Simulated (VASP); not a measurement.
# SiNi3 under several levels and settings, part 2 of 3

Several runs on SiNi3, each with its own level, job or cell. Left out of this account: 1 further run (density of states: it ended without a result to show). The start is a cell from a database of measured crystal structures.

VASP 6.6.1, plane waves and PAW; the level of theory is named at each step.

Still holding for the runs below: The k-mesh is coarse for a metal.

So far, pressure (GPa): step 2 (reference run) -6.37; step 3 (a semilocal run for the hybrid's start) -6.11.

The database entry behind the starting cell differs from later determinations by our own check (an axis about 0.9 % long against later determinations), so it need not match the best structure at ambient conditions.

## Step 4: Density, ELF and potential (revPBE + D3, cell strained)

This step: revPBE with D3, spin-polarised from a ferromagnetic start; plane waves and PAW (Ni, Si) (VASP 6.6.1).

A single point writes out density, ELF and potential. revPBE by itself binds more weakly than PBE and expands cells; dispersion terms fitted to it are the larger for that. A dispersion term adds the long-range attraction that semilocal functionals lack. D3 makes the C6 coefficients depend on coordination; zero damping switches the term off at short range.

The input, INCAR:

```
SYSTEM = SiNi3
PREC = Accurate
ENCUT = 400
EDIFF = 1E-06
NELM = 100
ISMEAR = -5
SIGMA = 0.05
LREAL = .FALSE.
ALGO = Normal
GGA = RE
IVDW = 11
ISPIN = 2
MAGMOM = 1 1 1 0
LMAXMIX = 4
LORBIT = 11
LWAVE = .FALSE.
LCHARG = .TRUE.
ISIF = 2
LELF = .TRUE.
LVHAR = .TRUE.
```

The input, POSCAR:

```
SiNi3
1.0
    3.4731030000     -0.0213780000     -0.0080150000
   -0.0213780000      3.5546220000     -0.0352720000
   -0.0080150000     -0.0352720000      3.5999390000
Ni Si
3 1
Direct
    0.5000000000      0.5000000000      0.0000000000
    0.5000000000      0.0000000000      0.5000000000
    0.0000000000      0.5000000000      0.5000000000
    0.0000000000      0.0000000000      0.0000000000
```

The input, KPOINTS:

```
Automatic mesh
0
Gamma
7 6 6
0 0 0
```

The projector-augmented-wave data sets are Ni and Si (PBE family, release 64).

Run with:

```console
mpirun -np 2 vasp_std
```

Numbers of over 12 decimals in the logs are rounded to 6 here.

Log:

```text
[banner, memory and clock lines left out]
running    2 mpi-ranks, on    1 nodes
 distrk:  each k-point on    2 cores,    1 groups
 distr:  one band on    1 cores,    2 groups

 POSCAR found type information on POSCAR NiSi
 POSCAR found :  2 types and       4 ions
|                                                                             |
|               ----> ADVICE to this user running VASP <----                  |
|                                                                             |
|     You enforced a specific xc type in the INCAR file but a different       |
|     [... a line on the potential file left out ...]
|     I HOPE YOU KNOW WHAT YOU ARE DOING!                                     |
|                                                                             |

 LDA part: xc-table for (Slater+PW92), standard interpolation
 POSCAR, INCAR and KPOINTS ok, starting setup
 FFT: planning ... GRIDC
 FFT: planning ... GRID_SOFT
 FFT: planning ... GRID
 WAVECAR not read
 entering main loop
       N       E                     dE             d eps       ncg     rms          rms(c)
DAV:   1     0.173836869413E+03    0.17384E+03   -0.12815E+04 12392   0.152E+03
DAV:   2    -0.173662612772E+02   -0.19120E+03   -0.18092E+03 12304   0.304E+02
DAV:   3    -0.252696095098E+02   -0.79033E+01   -0.76250E+01 14744   0.833E+01
DAV:   4    -0.253995032166E+02   -0.12989E+00   -0.12977E+00 13896   0.925E+00
DAV:   5    -0.254038447847E+02   -0.43416E-02   -0.43421E-02 15752   0.163E+00    0.195E+01
DAV:   6    -0.258012290343E+02   -0.39738E+00   -0.36979E+01 14336   0.107E+02    0.187E+01
DAV:   7    -0.221744410113E+02    0.36268E+01   -0.12588E+01 14288   0.605E+01    0.410E+00
DAV:   8    -0.221452934094E+02    0.29148E-01   -0.47771E-01 14344   0.564E+00    0.169E+00
DAV:   9    -0.221444631579E+02    0.83025E-03   -0.41376E-02 17184   0.568E+00    0.123E+00
DAV:  10    -0.221379677609E+02    0.64954E-02   -0.22023E-02 15200   0.572E+00    0.695E-01
DAV:  11    -0.221361141045E+02    0.18537E-02   -0.36651E-03 17848   0.169E+00    0.363E-01
DAV:  12    -0.221358286727E+02    0.28543E-03   -0.10360E-03 18656   0.682E-01    0.162E-01
DAV:  13    -0.221356025570E+02    0.22612E-03   -0.61351E-04 15376   0.862E-01    0.122E-01
DAV:  14    -0.221356031021E+02   -0.54514E-06   -0.15632E-04 16872   0.396E-01    0.344E-02
DAV:  15    -0.221356103370E+02   -0.72349E-05   -0.21020E-05 15632   0.561E-02    0.132E-02
DAV:  16    -0.221356125299E+02   -0.21929E-05   -0.12529E-06  9824   0.154E-02    0.713E-03
DAV:  17    -0.221356135511E+02   -0.10212E-05   -0.85718E-07  7824   0.990E-03    0.160E-03
DAV:  18    -0.221356132122E+02    0.33889E-06   -0.25932E-07  7120   0.511E-03
   1 F= -.24712227E+02 E0= -.24712227E+02  d E =0.000000E+00  mag=    -0.0000
|                                                                             |
|           W    W    AA    RRRRR   N    N  II  N    N   GGGG   !!!           |
|           W    W   A  A   R    R  NN   N  II  NN   N  G    G  !!!           |
|           W    W  A    A  R    R  N N  N  II  N N  N  G       !!!           |
|           W WW W  AAAAAA  RRRRR   N  N N  II  N  N N  G  GGG   !            |
|           WW  WW  A    A  R   R   N   NN  II  N   NN  G    G                |
|           W    W  A    A  R    R  N    N  II  N    N   GGGG   !!!           |
|                                                                             |
|     Tetrahedron method does not include variations of the Fermi             |
|     occupations, so forces and stress will be inaccurate. We suggest        |
|     using a different smearing scheme ISMEAR = 1 or 2 for metals in         |
|     relaxations.                                                            |
|                                                                             |
```

Elapsed: 2.2 min, on 2 MPI ranks of AMD EPYC 7R43, shared host; peak memory 0.35 GiB.

OUTCAR, selected parts (step 4):

```text
  LATTYP: Found a triclinic cell.
 ALAT       =     4.9911884449
 B/A-ratio  =     0.6958619335
 C/A-ratio  =     1.6213659566
 COS(alpha) =     0.0013549450
 COS(beta)  =     0.6489500530
 COS(gamma) =     0.6926351977

 Subroutine GETGRP returns: Found  2 space group operations
 (whereof  2 operations were pure point group operations)

The static configuration has the point symmetry S_2 .

 Found    128 irreducible k-points:

   k-points           NKPTS =    128   k-points in BZ     NKDIM =    128   number of bands    NBANDS=     24

   ENCUT  =  400.0 eV  29.40 Ry    5.42 a.u.   5.66  5.80  5.87*2*pi/ulx,y,z

   NELECT =      34.0000    total number of electrons

 E-fermi :  10.3016

 spin component 1
 k-point     1 :       0.0000    0.0000    0.0000
  band No.  band energies     occupation
    ...
     13       9.6390      1.00000
     14       9.8069      1.00000
     15       9.8222      1.00000
     16      10.0091      1.00000
     17      10.2486      0.95304
     18      10.3423      0.00000
     19      10.4000      0.00000
     20      14.8487      0.00000
     21      16.2970      0.00000
     22      16.6964      0.00000
    ...

 k-point     2 :       0.1429    0.0000   -0.0000
  band No.  band energies     occupation
    ...
     13       9.5413      1.00000
     14       9.6487      1.00000
     15       9.7985      1.00000
     16       9.9197      1.00000
     17      10.2477      0.98641
     18      10.7192      0.00000
     19      10.8177      0.00000
     20      15.1212      0.00000
     21      16.2772      0.00000
     22      17.6794      0.00000
    ...

 k-point     3 :       0.2857   -0.0000   -0.0000
  band No.  band energies     occupation
    ...
     13       9.3301      1.00000
     14       9.5279      1.00000
     15       9.6127      1.00000
     16       9.7165      1.00000
     17      10.2468      1.00000
     18      11.8765      0.00000
     19      12.0158      0.00000
     20      15.2120      0.00000
     21      16.1972      0.00000
     22      17.7542      0.00000
    ...

 k-point     4 :       0.4286    0.0000    0.0000
  band No.  band energies     occupation
    ...
     13       9.0783      1.00000
     14       9.2407      1.00000
     15       9.2931      1.00000
     16       9.7114      1.00000
     17      10.2467      1.00000
     18      13.3329      0.00000
     19      13.5081      0.00000
     20      15.1604      0.00000
     21      15.7678      0.00000
     22      15.9607      0.00000
    ...

 Edisp (eV)   -2.57661

  Total      -3.61815    -4.47009    -5.08716     0.39671     0.49371     0.13784
  in kB    -130.45212  -161.16900  -183.41749    14.30342    17.80087     4.96996
  external pressure =     -158.35 kB  Pullay stress =        0.00 kB

  energy-cutoff  :      400.00
  volume of cell :       44.44
      direct lattice vectors                 reciprocal lattice vectors
     3.473103000 -0.021378000 -0.008015000     0.287939181  0.001738237  0.000658107
    -0.021378000  3.554622000 -0.035272000     0.001738237  0.281361712  0.002760636
    -0.008015000 -0.035272000  3.599939000     0.000658107  0.002760636  0.277810998

 POSITION                                       TOTAL-FORCE (eV/Angst)
 -----------------------------------------------------------------------------------
      1.72586      1.76662     -0.02164        -0.000000      0.000000      0.000000
      1.73254     -0.02832      1.79596         0.000000     -0.000000      0.000000
     -0.01470      1.75968      1.78233        -0.000000     -0.000000      0.000000
      0.00000      0.00000      0.00000        -0.000000     -0.000000      0.000000
 -----------------------------------------------------------------------------------
    total drift:                                0.000000     -0.000000     -0.000000

  FREE ENERGIE OF THE ION-ELECTRON SYSTEM (eV)
  ---------------------------------------------------
  free  energy   TOTEN  =       -24.7122270553 eV

  energy  without entropy=      -24.7122270553  energy(sigma->0) =      -24.71222706

 total charge
# of ion       s       p       d       tot
------------------------------------------
    1        0.472   0.540   8.390   9.402
    2        0.470   0.538   8.388   9.397
    3        0.468   0.534   8.386   9.388
    4        0.731   0.805   0.000   1.537
--------------------------------------------------
tot          2.142   2.418  25.164  29.724

 magnetization (x)
# of ion       s       p       d       tot
------------------------------------------
    1        0.000  -0.000   0.000   0.000
    2       -0.000  -0.000   0.000   0.000
    3        0.000  -0.000   0.000   0.000
    4       -0.000  -0.000   0.000  -0.000
--------------------------------------------------
tot         -0.000  -0.000   0.000   0.000

[... 1 part as in an earlier step ...]

[... 10 further parts left out ...]
```

With spin, VASP writes an ELF for each channel. The PAW data sets were made with PBE, which is usual practice but a small mismatch for other functionals. Dispersion corrections of this kind ignore metallic screening and tend to overbind metals. With tetrahedra the forces and stress of a metal are not exact derivatives of the energy.

This step gave:

```
SCF cycles           : 18
bands                : 24
irreducible k-points : 128
symmetry operations  : 2
free energy (TOTEN)  : -24.71 eV
Fermi energy         : 10.30 eV
pressure             : -15.83 GPa
```

ELF of up spins in the ac plane at fractional y = 0.000, with atoms of Ni and Si within 0.2 Å of it. It is the smooth field of the valence electrons, not physical close to the nuclei.

Ten even steps from '_' (0.00) to '@' (0.63), each cell a mean:
```
::--**@@%%**==--==**@@%%**--
++**@@@@%%++----==**%%@@%%**
%%@@@@@@**==------==##@@@@@@
%%%%%%**==--::::----++##%%%%
****++==--::..__..::--==****
====----::..______..------==
--------::__________::------
--------::________..::------
++++++==--::____..::--==++++
%%%%##**==--::::::--==**%%%%
@@@@@@%%**==------==**@@@@@@
**##@@@@%%++----==**%%@@@@##
::==##@@%%**==--==**@@@@**--
..::++%%%%**==--==**%%%%++::
```
Columns run along a (3.5 Å), rows up along c (3.6 Å). Atoms in or near the plane, at fractional coordinates: Ni at (0.50, 0.50), Si at (0.00, 0.00).

ELF of down spins in the ac plane at fractional y = 0.000, with atoms of Ni and Si within 0.2 Å of it. It is the smooth field of the valence electrons, not physical close to the nuclei.

Values, 14 rows by 14 columns, each cell a mean:
```
0.13 0.23 0.43 0.58 0.54 0.39 0.27 0.23 0.29 0.42 0.57 0.56 0.39 0.20
0.33 0.42 0.57 0.62 0.52 0.37 0.25 0.22 0.27 0.40 0.56 0.62 0.54 0.40
0.53 0.58 0.63 0.58 0.43 0.29 0.22 0.20 0.23 0.31 0.47 0.61 0.62 0.57
0.55 0.56 0.53 0.42 0.29 0.23 0.19 0.17 0.20 0.24 0.32 0.45 0.54 0.56
0.42 0.41 0.37 0.28 0.23 0.16 0.09 0.06 0.10 0.17 0.25 0.30 0.38 0.42
0.27 0.27 0.24 0.22 0.17 0.07 0.01 0.01 0.02 0.09 0.20 0.22 0.25 0.27
0.21 0.22 0.20 0.20 0.14 0.04 0.00 0.01 0.00 0.05 0.17 0.20 0.20 0.22
0.24 0.24 0.22 0.21 0.16 0.05 0.01 0.01 0.01 0.07 0.18 0.21 0.23 0.24
0.37 0.37 0.33 0.26 0.22 0.13 0.06 0.04 0.07 0.15 0.23 0.27 0.34 0.37
0.53 0.53 0.50 0.39 0.28 0.22 0.17 0.15 0.18 0.23 0.30 0.41 0.51 0.53
0.57 0.60 0.62 0.54 0.38 0.27 0.21 0.20 0.22 0.28 0.42 0.57 0.61 0.59
0.39 0.47 0.59 0.63 0.51 0.35 0.24 0.21 0.26 0.38 0.55 0.63 0.57 0.45
0.16 0.27 0.46 0.59 0.54 0.39 0.27 0.23 0.29 0.42 0.57 0.57 0.42 0.23
0.07 0.16 0.37 0.55 0.54 0.40 0.26 0.22 0.28 0.42 0.56 0.52 0.32 0.13
```
Columns run along a (3.5 Å), rows up along c (3.6 Å). Atoms in or near the plane, at fractional coordinates: Ni at (0.50, 0.50), Si at (0.00, 0.00).

Valence density in the ac plane at fractional y = 0.000, with atoms of Ni and Si within 0.2 Å of it. It is the smooth field of the valence electrons, not physical close to the nuclei.

Values in e/Å³, 14 rows by 14 columns, each cell a mean:
```
 0  0  0  0  0  0  0  0  0  0  0  0  0  0
 0  0  0  0  0  0  0  0  0  0  0  0  0  0
 0  0  0  0  0  0  0  0  0  0  0  0  0  0
 0  0  0  0  0  1  1  1  1  1  0  0  0  0
 0  0  0  0  1  1  3  4  3  1  0  0  0  0
 0  0  0  0  1  4  7  9  7  3  1  0  0  0
 0  0  0  0  2  5 10 13  9  4  1  0  0  0
 0  0  0  0  1  4  9 11  8  4  1  0  0  0
 0  0  0  0  1  2  4  5  4  2  1  0  0  0
 0  0  0  0  0  1  1  1  1  1  0  0  0  0
 0  0  0  0  0  0  0  0  0  0  0  0  0  0
 0  0  0  0  0  0  0  0  0  0  0  0  0  0
 0  0  0  0  0  0  0  0  0  0  0  0  0  0
 0  0  0  0  0  0  0  0  0  0  0  0  0  0
```
Columns run along a (3.5 Å), rows up along c (3.6 Å). Atoms in or near the plane, at fractional coordinates: Ni at (0.50, 0.50), Si at (0.00, 0.00).

The pressure is -15.83 GPa and the largest force 0.000 eV/Å, so the cell is not at a minimum at these settings.

## Step 5: A single point (MS2, through ASE)

This step: MS2, spin-polarised from a ferrimagnetic start; plane waves and PAW (Ni, Si) (VASP 6.6.1).

A single point gives energy, forces and stress at these settings.

The input, run.py:

```python
import numpy as np
from ase.calculators.vasp import Vasp
from ase.io import read
from ase.dft.bandgap import bandgap

atoms = read('SiNi3.cif')

calc = Vasp(
    pp='PBE',
    prec='Accurate',
    encut=400,
    ediff=1e-06,
    nelm=100,
    ismear=0,
    sigma=0.05,
    lreal=False,
    algo='Normal',
    metagga='MS2',
    lasph=True,
    ispin=2,
    lmaxmix=4,
    lorbit=11,
    lwave=False,
    lcharg=False,
    kpar=2,
    isif=2,
    pp_version='64',
    setups={'Ni': '', 'Si': ''},
    kpts=(6, 6, 6),
    gamma=True,
    txt='vasp.out',
    magmom=[1.0, -1.0, 1.0, 0.0],
)
atoms.calc = calc

print("energy (eV):", round(atoms.get_potential_energy(), 6))
print("Fermi level (eV):", round(calc.get_fermi_level(), 4))
print("forces (eV/A):")
print(np.round(atoms.get_forces(), 4))
print("stress (GPa, Voigt, tension positive):", np.round(atoms.get_stress() * 160.21766, 3))
print("magnetic moment (muB):", round(atoms.get_magnetic_moment(), 3))
gap, p1, p2 = bandgap(calc, direct=False)
print("gap on the mesh (eV):", round(gap, 4))
```

The input, SiNi3.cif:

```cif
data_SiNi3
_cell_length_a 3.54200000
_cell_length_b 3.54200000
_cell_length_c 3.54200000
_cell_angle_alpha 90.00000000
_cell_angle_beta 90.00000000
_cell_angle_gamma 90.00000000
_space_group_name_H-M_alt 'P1'
_space_group_name_Hall 'P 1'
_space_group_IT_number 1
loop_
_space_group_symop_operation_xyz
'x,y,z'
loop_
_atom_site_label
_atom_site_type_symbol
_atom_site_symmetry_multiplicity
_atom_site_Wyckoff_symbol
_atom_site_fract_x
_atom_site_fract_y
_atom_site_fract_z
_atom_site_occupancy
Ni1 Ni 1 a 0.5000000000 0.5000000000 0.0000000000 1
Ni2 Ni 1 a 0.5000000000 0.0000000000 0.5000000000 1
Ni3 Ni 1 a 0.0000000000 0.5000000000 0.5000000000 1
Si1 Si 1 a 0.0000000000 0.0000000000 0.0000000000 1
```

Run with:

```console
export ASE_VASP_COMMAND="mpirun -np 2 vasp_std"
python run.py
```

Log:

```text
energy (eV): -34.529133
Fermi level (eV): 10.1533
forces (eV/A):
[[0. 0. 0.]
 [0. 0. 0.]
 [0. 0. 0.]
 [0. 0. 0.]]
stress (GPa, Voigt, tension positive): [17.079 17.079 17.079 -0.    -0.    -0.   ]
magnetic moment (muB): 0.0
gap on the mesh (eV): 0.0
```

The job ended after 2.8 min (2 MPI ranks; peak memory 0.29 GiB; 5.4 min of CPU time).

ASE turned this into the INCAR:

```
ENCUT = 400.000000
SIGMA = 0.050000
EDIFF = 1.00e-06
ALGO = Normal
METAGGA = MS2
PREC = Accurate
ISIF = 2
ISMEAR = 0
ISPIN = 2
KPAR = 2
LMAXMIX = 4
LORBIT = 11
NELM = 100
MAGMOM = 1*1.0000 1*-1.0000 1*1.0000 1*0.0000
LASPH = .TRUE.
LCHARG = .FALSE.
LWAVE = .FALSE.
LREAL = .FALSE.
```

The KPOINTS that ASE wrote:

```
KPOINTS created by Atomic Simulation Environment
0
Gamma
6 6 6
0 0 0
```

vasp.out:

```text
[banner, memory and clock lines left out]
running    2 mpi-ranks, on    1 nodes
 distrk:  each k-point on    1 cores,    2 groups
 distr:  one band on    1 cores,    1 groups

 POSCAR found type information on POSCAR NiSi
 POSCAR found :  2 types and       4 ions
 [... a notice as in an earlier step ...]

 LDA part: xc-table for (None), standard interpolation
 POSCAR, INCAR and KPOINTS ok, starting setup
 FFT: planning ... GRIDC
 FFT: planning ... GRID_SOFT
 FFT: planning ... GRID
 WAVECAR not read
 entering main loop
       N       E                     dE             d eps       ncg     rms          rms(c)
DAV:   1     0.155629739356E+03    0.15563E+03   -0.12620E+04  3528   0.162E+03
DAV:   2    -0.430646026857E+02   -0.19869E+03   -0.19009E+03  3520   0.328E+02
DAV:   3    -0.521418417377E+02   -0.90772E+01   -0.87130E+01  4054   0.944E+01
DAV:   4    -0.523323941698E+02   -0.19055E+00   -0.18974E+00  4074   0.121E+01
DAV:   5    -0.523386586595E+02   -0.62645E-02   -0.62630E-02  4268   0.204E+00    0.273E+01
DAV:   6    -0.456938429569E+02    0.66448E+01   -0.14896E+02  3910   0.199E+02    0.322E+01
DAV:   7    -0.337231355696E+02    0.11971E+02   -0.33253E+01  3976   0.106E+02    0.572E+00
DAV:   8    -0.344994574214E+02   -0.77632E+00   -0.35358E+00  4062   0.259E+01    0.327E+00
DAV:   9    -0.346072709523E+02   -0.10781E+00   -0.66491E-01  4378   0.288E+01    0.421E+00
DAV:  10    -0.345140317104E+02    0.93239E-01   -0.20612E-01  4724   0.155E+01    0.145E+00
DAV:  11    -0.345185308343E+02   -0.44991E-02   -0.42591E-02  4682   0.318E+00    0.759E-01
DAV:  12    -0.345304233102E+02   -0.11892E-01   -0.23753E-02  4500   0.271E+00    0.344E-01
DAV:  13    -0.345309382163E+02   -0.51491E-03   -0.23636E-03  3964   0.643E-01    0.223E-01
DAV:  14    -0.345301514423E+02    0.78677E-03   -0.84071E-04  4294   0.478E-01    0.104E-01
DAV:  15    -0.345298138321E+02    0.33761E-03   -0.29143E-04  4938   0.298E-01    0.281E-02
DAV:  16    -0.345297240188E+02    0.89813E-04   -0.38650E-05  4966   0.105E-01    0.197E-02
DAV:  17    -0.345297192568E+02    0.47621E-05   -0.82800E-06  4162   0.537E-02    0.819E-03
DAV:  18    -0.345297378433E+02   -0.18587E-04   -0.40980E-06  3254   0.385E-02    0.504E-03
DAV:  19    -0.345297295799E+02    0.82634E-05   -0.28215E-06  3006   0.341E-02    0.284E-03
DAV:  20    -0.345297245170E+02    0.50629E-05   -0.11509E-06  2070   0.158E-02    0.163E-03
DAV:  21    -0.345297243006E+02    0.21634E-06   -0.58517E-07  1778   0.111E-02
   1 F= -.34529724E+02 E0= -.34529133E+02  d E =-.118305E-02  mag=     0.0001
```

OUTCAR, selected parts (step 5):

```text
   k-points           NKPTS =     40   k-points in BZ     NKDIM =     40   number of bands    NBANDS=     22

   NELECT =      34.0000    total number of electrons

 E-fermi :  10.1533

 spin component 1
 k-point     1 :       0.0000    0.0000    0.0000
  band No.  band energies     occupation
    ...
     12       9.2124      1.00000
     13       9.2153      1.00000
     14       9.2153      1.00000
     15       9.2153      1.00000
     16       9.6634      1.00000
     17      10.1950      0.11899
     18      10.1956      0.11590
     19      10.1956      0.11586
     20      14.5397      0.00000
     21      16.1895      0.00000
    ...

 k-point     2 :       0.1667    0.0000    0.0000
  band No.  band energies     occupation
    ...
     12       9.1632      1.00000
     13       9.2130      1.00000
     14       9.3288      1.00000
     15       9.3291      1.00000
     16       9.5382      1.00000
     17      10.1957      0.11512
     18      10.7822      0.00000
     19      10.7824      0.00000
     20      14.9997      0.00000
     21      16.1345      0.00000
    ...

  Total       -4.7368863     -4.7368163     -4.7368863      0.0000000      0.0000000      0.0000000
  in kB     -170.7882047   -170.7856821   -170.7882047      0.0000000      0.0000000      0.0000000
  external PRESSURE =    -170.7873638 kB  Pullay stress =       0.0000000 kB

  FREE ENERGIE OF THE ION-ELECTRON SYSTEM (eV)
  ---------------------------------------------------
  free  energy   TOTEN  =       -34.5297243006 eV

  energy  without entropy=      -34.5285412515  energy(sigma->0) =      -34.52913278

 magnetization (x)
# of ion       s       p       d       tot
------------------------------------------
    1       -0.000  -0.000   0.000   0.000
    2       -0.000  -0.000  -0.000  -0.000
    3       -0.000  -0.000   0.000   0.000
    4       -0.000  -0.000   0.000  -0.000
--------------------------------------------------
tot         -0.000  -0.000   0.000   0.000

[... 7 parts as in an earlier step ...]

[... 15 further parts left out ...]
```

At this level the cell is under a tension of 17.1 GPa, so at these settings it is away from equilibrium.

Numbers from this step:

- SCF cycles: 21
- bands: 22
- irreducible k-points: 40
- symmetry operations: 16
- free energy (TOTEN): -34.53 eV
- energy at zero smearing: -34.53 eV
- Fermi energy: 10.15 eV
- pressure: -17.08 GPa

The pressure is -17.08 GPa and the largest force 0.000 eV/Å, so the cell is not at a minimum at these settings.

[end of part 2 of 3]

[Lines on the potential files, build, host, timing and source positions are cut from VASP's logs without a mark.]

[Logs are printed without paths, hosts, clocks, repeated set-up lines and the standing remarks that a program may print on its own settings, such as how far it seeks lower states.]

[Hosts, paths, dates, database ids (printed as entryN), source tags and the programs' standing remarks are cut or masked in the printed files.]

[A measured line is paired with the nearest computed mode of its activity, which favours agreement.]

[In band tables of VASP the shares of atoms and orbitals are scaled to a sum of 1 inside the atoms' spheres.]
